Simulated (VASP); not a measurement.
# Li3Sn (Fm-3m) in VASP: further runs

Li3Sn is run at these levels: BLYP+D3(BJ), PBEsol+D3(BJ), LDA; tasks: single point.

All numbers are computed with VASP 6.6.1; they aren't measurements. Logs are shortened: lines on timing, memory, paths and dates and some standing lists are left out, and cuts for length are marked.

## (1) The cell of the first run

The structure is cubic, space group Fm-3m (No. 225). The conventional cell has a = 6.212 Å, b = 6.212 Å, c = 6.212 Å, α = 90.00°, β = 90.00°, γ = 90.00°. Within 3.5 Å of Li (site symmetry -43m) lie 10 Li at 2.69 to 3.11 Å and 4 Sn at 2.69 Å. Within 3.5 Å of Li (site symmetry m-3m) lie 8 Li at 2.69 Å and 6 Sn at 3.11 Å. Sn (site symmetry m-3m) has 14 Li at 2.69 to 3.11 Å within 3.5 Å.

## (2) Single point, BLYP+D3(BJ)

File INCAR:

```
PREC = Accurate ; ENCUT = 750
EDIFF = 1E-6 ; ISMEAR = 1
SIGMA = 0.1 ; LREAL = False
LASPH = True ; NELM = 120
ALGO = Normal ; ISIF = 2
LWAVE = False ; LCHARG = False
GGA = B5 ; ALDAX = 1.0
AGGAX = 1.0 ; AGGAC = 1.0
ALDAC = 0.0 ; IVDW = 12
VDW_S6 = 1.0 ; VDW_S8 = 2.6996
VDW_A1 = 0.4298 ; VDW_A2 = 4.2359
NBANDS = 20 ; GGA_COMPAT = False
```

File KPOINTS:

```
regular mesh
0
Gamma
  6 6 6
```

File POSCAR:

```
Li3Sn
1.0
    0.0000000000      3.1059974893      3.1059974893
    3.1059974893      0.0000000000      3.1059974893
    3.1059974893      3.1059974893      0.0000000000
Li Sn
3 1
Direct
    0.2500000000      0.2500000000      0.2500000000
    0.7500000000      0.7500000000      0.7500000000
    0.5000000000      0.5000000000      0.5000000000
    0.0000000000      0.0000000000      0.0000000000
```

Potentials or basis: VASP PAW PBE potentials, release 64 (Li_sv, Sn_d).

On the command line:

```console
cat potpaw_PBE.64/Li_sv/POTCAR potpaw_PBE.64/Sn_d/POTCAR > POTCAR
mpirun -np 1 vasp_std > vasp.out
```

OUTCAR:

```text
PREC = Accurate
   ENCUT = 750
   EDIFF = 1E-6
   ISMEAR = 1
   LREAL = False
   LASPH = True
   NELM = 120
   ISIF = 2
   GGA = B5
   IVDW = 12
 IVDW          = 12

 ion  position               nearest neighbor table
   1  0.250  0.250  0.250-   4 2.69   4 2.69   4 2.69   4 2.69
   2  0.750  0.750  0.750-   4 2.69   4 2.69   4 2.69   4 2.69
   3  0.500  0.500  0.500-   4 3.11   4 3.11   4 3.11   4 3.11   4 3.11   4 3.11
   4  0.000  0.000  0.000-   2 2.69   2 2.69   2 2.69   1 2.69   2 2.69   1 2.69   1 2.69   1 2.69
                             3 3.11   3 3.11   3 3.11   3 3.11   3 3.11   3 3.11

  LATTYP: Found a face centered cubic cell.
 ALAT       =     6.2119949786

  Lattice vectors:

 A1 = (   0.0000000000,   3.1059974893,   3.1059974893)
 A2 = (   3.1059974893,   0.0000000000,   3.1059974893)
 A3 = (   3.1059974893,   3.1059974893,   0.0000000000)

Analysis of symmetry for initial positions (statically):
=====================================================================
 Subroutine PRICEL returns:
 Original cell was already a primitive cell.

 Routine SETGRP: Setting up the symmetry group for a
 face centered cubic supercell.

 Subroutine GETGRP returns: Found 48 space group operations
 (whereof 48 operations were pure point group operations)
 out of a pool of 48 trial point group operations.

The static configuration has the point symmetry O_h .

Analysis of symmetry for dynamics (positions and initial velocities):
=====================================================================
 Subroutine PRICEL returns:
 Original cell was already a primitive cell.

 Routine SETGRP: Setting up the symmetry group for a
 face centered cubic supercell.

 Subroutine GETGRP returns: Found 48 space group operations
 (whereof 48 operations were pure point group operations)
 out of a pool of 48 trial point group operations.

The dynamic configuration has the point symmetry O_h .

 Subroutine INISYM returns: Found 48 space group operations
 (whereof 48 operations are pure point group operations),
 and found     1 'primitive' translations

----------------------------------------------------------------------------------------

                                     Primitive cell

  volume of cell :      59.9285

  direct lattice vectors                    reciprocal lattice vectors
     0.000000000  3.105997489  3.105997489    -0.160978881  0.160978881  0.160978881
     3.105997489  0.000000000  3.105997489     0.160978881 -0.160978881  0.160978881
     3.105997489  3.105997489  0.000000000     0.160978881  0.160978881 -0.160978881

  length of vectors
     4.392543774  4.392543774  4.392543774     0.278823601  0.278823601  0.278823601

  position of ions in fractional coordinates (direct lattice)
     0.250000000  0.250000000  0.250000000
     0.750000000  0.750000000  0.750000000
     0.500000000  0.500000000  0.500000000
     0.000000000  0.000000000  0.000000000

  ion indices of the primitive-cell ions
   primitive index   ion index
                 1           1
                 2           2
                 3           3
                 4           4

----------------------------------------------------------------------------------------

 KPOINTS: regular mesh

Automatic generation of k-mesh.
 Grid dimensions read from file:
 generate k-points for:    6    6    6

 Generating k-lattice:

  Cartesian coordinates                     Fractional coordinates (reciprocal lattice)
    -0.026829813  0.026829813  0.026829813     0.166666667  0.000000000  0.000000000
     0.026829813 -0.026829813  0.026829813     0.000000000  0.166666667  0.000000000
     0.026829813  0.026829813 -0.026829813     0.000000000  0.000000000  0.166666667

  Length of vectors
     0.046470600  0.046470600  0.046470600

  Shift w.r.t. Gamma in fractional coordinates (k-lattice)
     0.000000000  0.000000000  0.000000000

 Subroutine IBZKPT returns following result:
 ===========================================

 Found     16 irreducible k-points:

 Following reciprocal coordinates:
            Coordinates               Weight
  0.000000  0.000000  0.000000      1.000000
  0.166667  0.000000  0.000000      8.000000
  0.333333  0.000000  0.000000      8.000000
  0.500000  0.000000  0.000000      4.000000
  0.166667  0.166667  0.000000      6.000000
  0.333333  0.166667  0.000000     24.000000
[... 8 lines left out ...]
 -0.333333  0.333333  0.166667     24.000000
 -0.333333  0.500000  0.166667     12.000000
   k-points           NKPTS =     16   k-points in BZ     NKDIM =     16   number of bands    NBANDS=     20
   number of dos      NEDOS =    301   number of ions     NIONS =      4
   total plane-waves  NPLWV =  64000
   dimension x,y,z NGX =    40 NGY =   40 NGZ =   40
   dimension x,y,z NGXF=    80 NGYF=   80 NGZF=   80
   ions per type =               3   1
   NGX,Y,Z   is equivalent  to a cutoff of  15.14, 15.14, 15.14 a.u.
   NGXF,Y,Z  is equivalent  to a cutoff of  30.28, 30.28, 30.28 a.u.
 SYSTEM =  unknown system
   PREC   = accura    normal or accurate (medium, high low for compatibility)
   ISTART =      0    job   : 0-new  1-cont  2-samecut
   ICHARG =      2    charge: 1-file 2-atom 10-const
   ISPIN  =      1    spin polarized calculation?
   LNONCOLLINEAR =      F non collinear calculations
   LSORBIT =      F    spin-orbit coupling
   LASPH  =      T    aspherical Exc in radial PAW
   ENCUT  =  750.0 eV  55.12 Ry    7.42 a.u.   9.81  9.81  9.81*2*pi/ulx,y,z
   NELM   =    120;   NELMIN=  2; NELMDL= -5     # of ELM steps
   EDIFF  = 0.1E-05   stopping-criterion for ELM
   LREAL  =      F    real-space projection
   EDIFFG = 0.1E-04   stopping-criterion for IOM
   NSW    =      0    number of steps for IOM
   IBRION =     -1    ionic relax: 0-MD 1-quasi-New 2-CG
   NFREE  =      0    steps in history (QN), initial steepest desc. (CG)
   ISIF   =      2    stress and relaxation
   ISYM   =      2    0-nonsym 1-usesym 2-fastsym
   POTIM  = 0.5000    time-step for ionic-motion
   TEBEG  =    0.0;   TEEND  =   0.0 temperature during run
   PSTRESS=    0.0 pullay stress
   NELECT =      23.0000    total number of electrons
   NUPDOWN=      -1.0000    fix difference up-down
   EMIN   =  10.00;   EMAX   =-10.00  energy-range for DOS
   EFERMI =   0.00;   METHOD = LEGACY
   ISMEAR =     1;   SIGMA  =   0.10  broadening in eV -4-tet -1-fermi 0-gaus
   EFERMI_NEDOS =   21; number of points for ismear=-14 and -15
   IALGO  =     38    algorithm
   IMIX   =      4    mixing-type and parameters
     AMIX     =   0.40;   BMIX     =  1.00
     AMIX_MAG =   1.60;   BMIX_MAG =  1.00
  volume/ion in A,a.u.               =      14.98       101.10
  Fermi-wavevector in a.u.,A,eV,Ry     =   1.189706  2.248218 19.257693  1.415401
  Thomas-Fermi vector in A             =   2.325807
   LORBIT       =      0    0 simple, 1 ext, 2 COOP (PROOUT), +10 PAW based schemes
   GGA     = B5    functional components
   LHFCALC =     F    Hartree Fock is set to
   AEXX    =    0.0000 exact exchange contribution
   IVDW    =    12    specifies the selected vdW correction
   LEPSILON=     F    determine dielectric tensor
   LRPA    =     F    only Hartree local field effects (RPA)
 non-spin polarized calculation
 Methfessel and Paxton  Order N= 1 SIGMA  =   0.10
  energy-cutoff  :      750.00
  volume of cell :       59.93
 maximum number of plane-waves:      2812
   NGX = 19   NGY = 19   NGZ = 19

 number of electron      22.9999997 magnetization

 Free energy of the ion-electron system (eV)
  ---------------------------------------------------
  ext. energy  EPLUGINS =         0.00000000
  ---------------------------------------------------
  free energy    TOTEN  =        -9.26564684 eV

  energy without entropy =       -9.26308949  energy(sigma->0) =       -9.26479439

 E-fermi :   5.3645     XC(G=0):  -8.8889

 val. band max:        5.3586208206   @ k =   0.3333   0.1667   0.0000
 cond. band min:       5.4554387913   @ k =   0.1667   0.1667   0.0000
 fundamental gap:      0.0968179707
 Fermi energy:         5.3645156801

 k-point     1 :       0.0000    0.0000    0.0000
  band No.  band energies     occupation
      1     -41.6085      2.00000
      2     -41.0119      2.00000
      3     -40.9969      2.00000
      4     -15.1808      2.00000
      5     -15.1808      2.00000
      6     -15.1808      2.00000
[... 12 lines left out ...]
     19      11.1785      0.00000
     20      13.9122      0.00000

 k-point     2 :       0.1667    0.0000    0.0000
  band No.  band energies     occupation
      1     -41.6081      2.00000
      2     -41.0111      2.00000
      3     -40.9980      2.00000
      4     -15.1787      2.00000
      5     -15.1787      2.00000
      6     -15.1786      2.00000
[... 12 lines left out ...]
     19      12.1949      0.00000
     20      15.6728      0.00000

 k-point     3 :       0.3333    0.0000    0.0000
  band No.  band energies     occupation
      1     -41.6074      2.00000
      2     -41.0086      2.00000
      3     -41.0010      2.00000
      4     -15.1752      2.00000
      5     -15.1752      2.00000
      6     -15.1740      2.00000
[... 12 lines left out ...]
     19      15.1591      0.00000
     20      17.3970      0.00000

 k-point     4 :       0.5000    0.0000    0.0000
  band No.  band energies     occupation
      1     -41.6070      2.00000
      2     -41.0052      2.00000
      3     -41.0046      2.00000
      4     -15.1739      2.00000
      5     -15.1739      2.00000
      6     -15.1717      2.00000
[... 12 lines left out ...]
     19      15.2989      0.00000
     20      15.2989      0.00000

 k-point     5 :       0.1667    0.1667    0.0000
  band No.  band energies     occupation
      1     -41.6080      2.00000
      2     -41.0109      2.00000
      3     -40.9983      2.00000
      4     -15.1804      2.00000
      5     -15.1765      2.00000
      6     -15.1765      2.00000
[... 12 lines left out ...]
     19      12.0241      0.00000
     20      14.2887      0.00000

 k-point     6 :       0.3333    0.1667    0.0000
  band No.  band energies     occupation
      1     -41.6074      2.00000
      2     -41.0092      2.00000
      3     -41.0004      2.00000
      4     -15.1780      2.00000
      5     -15.1725      2.00000
      6     -15.1722      2.00000
[... 12 lines left out ...]
     19      14.7708      0.00000
     20      16.4546      0.00000

 k-point     7 :       0.5000    0.1667    0.0000
  band No.  band energies     occupation
      1     -41.6069      2.00000
      2     -41.0063      2.00000
      3     -41.0037      2.00000
      4     -15.1745      2.00000
      5     -15.1709      2.00000
      6     -15.1700      2.00000
[... 12 lines left out ...]
     19      15.9991      0.00000
     20      16.1417      0.00000
[... 93 lines left out ...]
 k-point    12 :      -0.3333    0.3333    0.0000
  band No.  band energies     occupation
      1     -41.6066      2.00000
      2     -41.0051      2.00000
      3     -41.0050      2.00000
      4     -15.1743      2.00000
      5     -15.1674      2.00000
      6     -15.1674      2.00000
[... 12 lines left out ...]
     19      14.8529      0.00000
     20      18.1181      0.00000

 k-point    13 :       0.5000    0.5000    0.0000
  band No.  band energies     occupation
      1     -41.6065      2.00000
      2     -41.0078      2.00000
      3     -41.0024      2.00000
      4     -15.1792      2.00000
      5     -15.1633      2.00000
      6     -15.1633      2.00000
[... 12 lines left out ...]
     19      17.0607      0.00000
     20      17.2154      0.00000

 k-point    14 :       0.5000    0.3333    0.1667
  band No.  band energies     occupation
      1     -41.6069      2.00000
      2     -41.0076      2.00000
      3     -41.0024      2.00000
      4     -15.1755      2.00000
      5     -15.1705      2.00000
      6     -15.1676      2.00000
[... 12 lines left out ...]
     19      15.1437      0.00000
     20      17.2711      0.00000

 k-point    15 :      -0.3333    0.3333    0.1667
  band No.  band energies     occupation
      1     -41.6066      2.00000
      2     -41.0051      2.00000
      3     -41.0050      2.00000
      4     -15.1720      2.00000
      5     -15.1716      2.00000
      6     -15.1655      2.00000
[... 12 lines left out ...]
     19      16.1932      0.00000
     20      16.2766      0.00000

 k-point    16 :      -0.3333    0.5000    0.1667
  band No.  band energies     occupation
      1     -41.6065      2.00000
      2     -41.0065      2.00000
      3     -41.0037      2.00000
      4     -15.1752      2.00000
      5     -15.1673      2.00000
      6     -15.1633      2.00000
[... 12 lines left out ...]
     19      16.0447      0.00000
     20      16.5554      0.00000

------------------------ aborting loop because EDIFF is reached ----------------------------------------

 Edisp (eV)   -2.90129

 E8    (eV) :    -2.1423

  FORCE on cell =-STRESS in cart. coord.  units (eV):
  Direction    XX          YY          ZZ          XY          YZ          ZX
  --------------------------------------------------------------------------------------
  -------------------------------------------------------------------------------------
  Total      -0.01191    -0.01191    -0.01191     0.00000     0.00000     0.00000
  in kB      -0.31838    -0.31838    -0.31838     0.00000     0.00000     0.00000
  external pressure =       -0.32 kB  Pullay stress =        0.00 kB

 VOLUME and BASIS-vectors are now :
 -----------------------------------------------------------------------------
  energy-cutoff  :      750.00
  volume of cell :       59.93
      direct lattice vectors                 reciprocal lattice vectors
     0.000000000  3.105997489  3.105997489    -0.160978881  0.160978881  0.160978881
     3.105997489  0.000000000  3.105997489     0.160978881 -0.160978881  0.160978881
     3.105997489  3.105997489  0.000000000     0.160978881  0.160978881 -0.160978881

 POSITION                                       TOTAL-FORCE (eV/Angst)
 -----------------------------------------------------------------------------------
      1.55300      1.55300      1.55300         0.000000     -0.000000     -0.000000
      4.65900      4.65900      4.65900         0.000000      0.000000      0.000000
      3.10600      3.10600      3.10600        -0.000000      0.000000     -0.000000
      0.00000      0.00000      0.00000        -0.000000      0.000000     -0.000000
 -----------------------------------------------------------------------------------
    total drift:                               -0.000000      0.000000      0.000000

  FREE ENERGIE OF THE ION-ELECTRON SYSTEM (eV)
  ---------------------------------------------------
  free  energy   TOTEN  =       -12.1669408042 eV

  energy  without entropy=      -12.1643834488  energy(sigma->0) =      -12.16608835
```

It took 41 s on 1 thread of Intel Xeon Platinum 8488C (Sapphire Rapids), shared host; peak memory 0.24 GiB.

What came out:

```
Free energy                : -12.1669 eV
Pressure                   : 0.0 GPa
Band gap on the k mesh     : zero (an odd number of electrons rules out a gap without spin polarisation)
Dispersion energy per atom : -0.725 eV
```

Levels at points of the mesh, in eV from the Fermi level:
| k point | band 10 | band 11 | band 12 | band 13 | band 14 | band 15 |
| --- | --- | --- | --- | --- | --- | --- |
| (0.00, 0.00, 0.00) | 1.40 | 1.40 | 1.40 | 3.66 | 3.66 | 3.66 |
| (0.50, 0.00, 0.00) | -3.48 | 0.47 | 0.47 | 2.81 | 2.81 | 4.17 |
| (0.50, 0.50, 0.00) | -2.90 | -1.61 | -1.61 | 1.75 | 4.05 | 9.02 |

Caveat: the PAW data sets were made with another functional, which shifts forces and pressure a little; spin-orbit coupling is left out, which moves the levels of the heavy elements.

(Part 1 of 2 ends here.)
